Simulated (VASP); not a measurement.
Set up this calculation in VASP 6.6.1, as the native input.

* Task: single point
* Functional: PBEsol
* Potentials or basis: VASP PAW PBE potentials, release 64 (S, F)
* Cutoff: 600 eV
* k mesh: 4 × 4 × 4
* Occupations: gaussian, width 0.01 eV
* Spin: no spin polarisation
* Dipole correction: no
* Further INCAR settings: ALGO = Normal; EDIFF = 1e-06; NBANDS = 33

The structure of SF6 lies in POSCAR:

```
SF6
1.0
   -2.8735050000      2.8735050000      2.8735050000
    2.8735050000     -2.8735050000      2.8735050000
    2.8735050000      2.8735050000     -2.8735050000
S F
1 6
Direct
    0.0000000000      0.0000000000      0.0000000000
    0.7256270000      0.7256270000      0.0000000000
    0.2743730000      0.2743730000      0.0000000000
    0.0000000000      0.2743730000      0.2743730000
    0.0000000000      0.7256270000      0.7256270000
    0.7256270000      0.0000000000      0.7256270000
    0.2743730000      0.0000000000      0.2743730000
```

These files were run (other wordings do the same):

INCAR

```
PREC     = Accurate       # precision mode
ENCUT    = 600            # plane-wave cutoff, eV
EDIFF    = 1E-6           # SCF threshold, eV
ISMEAR   = 0              # smearing method
SIGMA    = 0.01           # smearing width, eV
LREAL    = False          # projectors in reciprocal space
LASPH    = True           # aspherical terms in the spheres
NELM     = 120            # most SCF steps
ALGO     = Normal         # electronic algorithm
ISIF     = 2              # what is computed and relaxed
LWAVE    = False          # write WAVECAR
LCHARG   = True           # write CHGCAR
GGA      = PS             # functional
LELF     = True           # ELF
LVHAR    = True         
NBANDS   = 33             # bands
GGA_COMPAT= False
```

KPOINTS

```
regular mesh
0
Gamma
  4 4 4
```

Potentials or basis: VASP PAW PBE potentials, release 64 (S, F).

Run with:

```sh
$ cat potpaw_PBE.64/S/POTCAR potpaw_PBE.64/F/POTCAR > POTCAR
$ mpirun -np 1 vasp_std > vasp.out
```

Results of the run:

```json
{
 "Pressure": "2.1 GPa",
 "Largest force": "0.253 eV/Å",
 "Band gap on the k mesh": "6.23 eV"
}
```

Caveat: this functional lacks dispersion, which holds the molecules together, so the pressure and a relaxed volume are unreliable; the PAW data sets were made with another functional, which shifts forces and pressure a little.

Run time: 60 s on 1 thread of Intel Xeon 8259CL, on a shared host, peak memory 0.24 GiB.
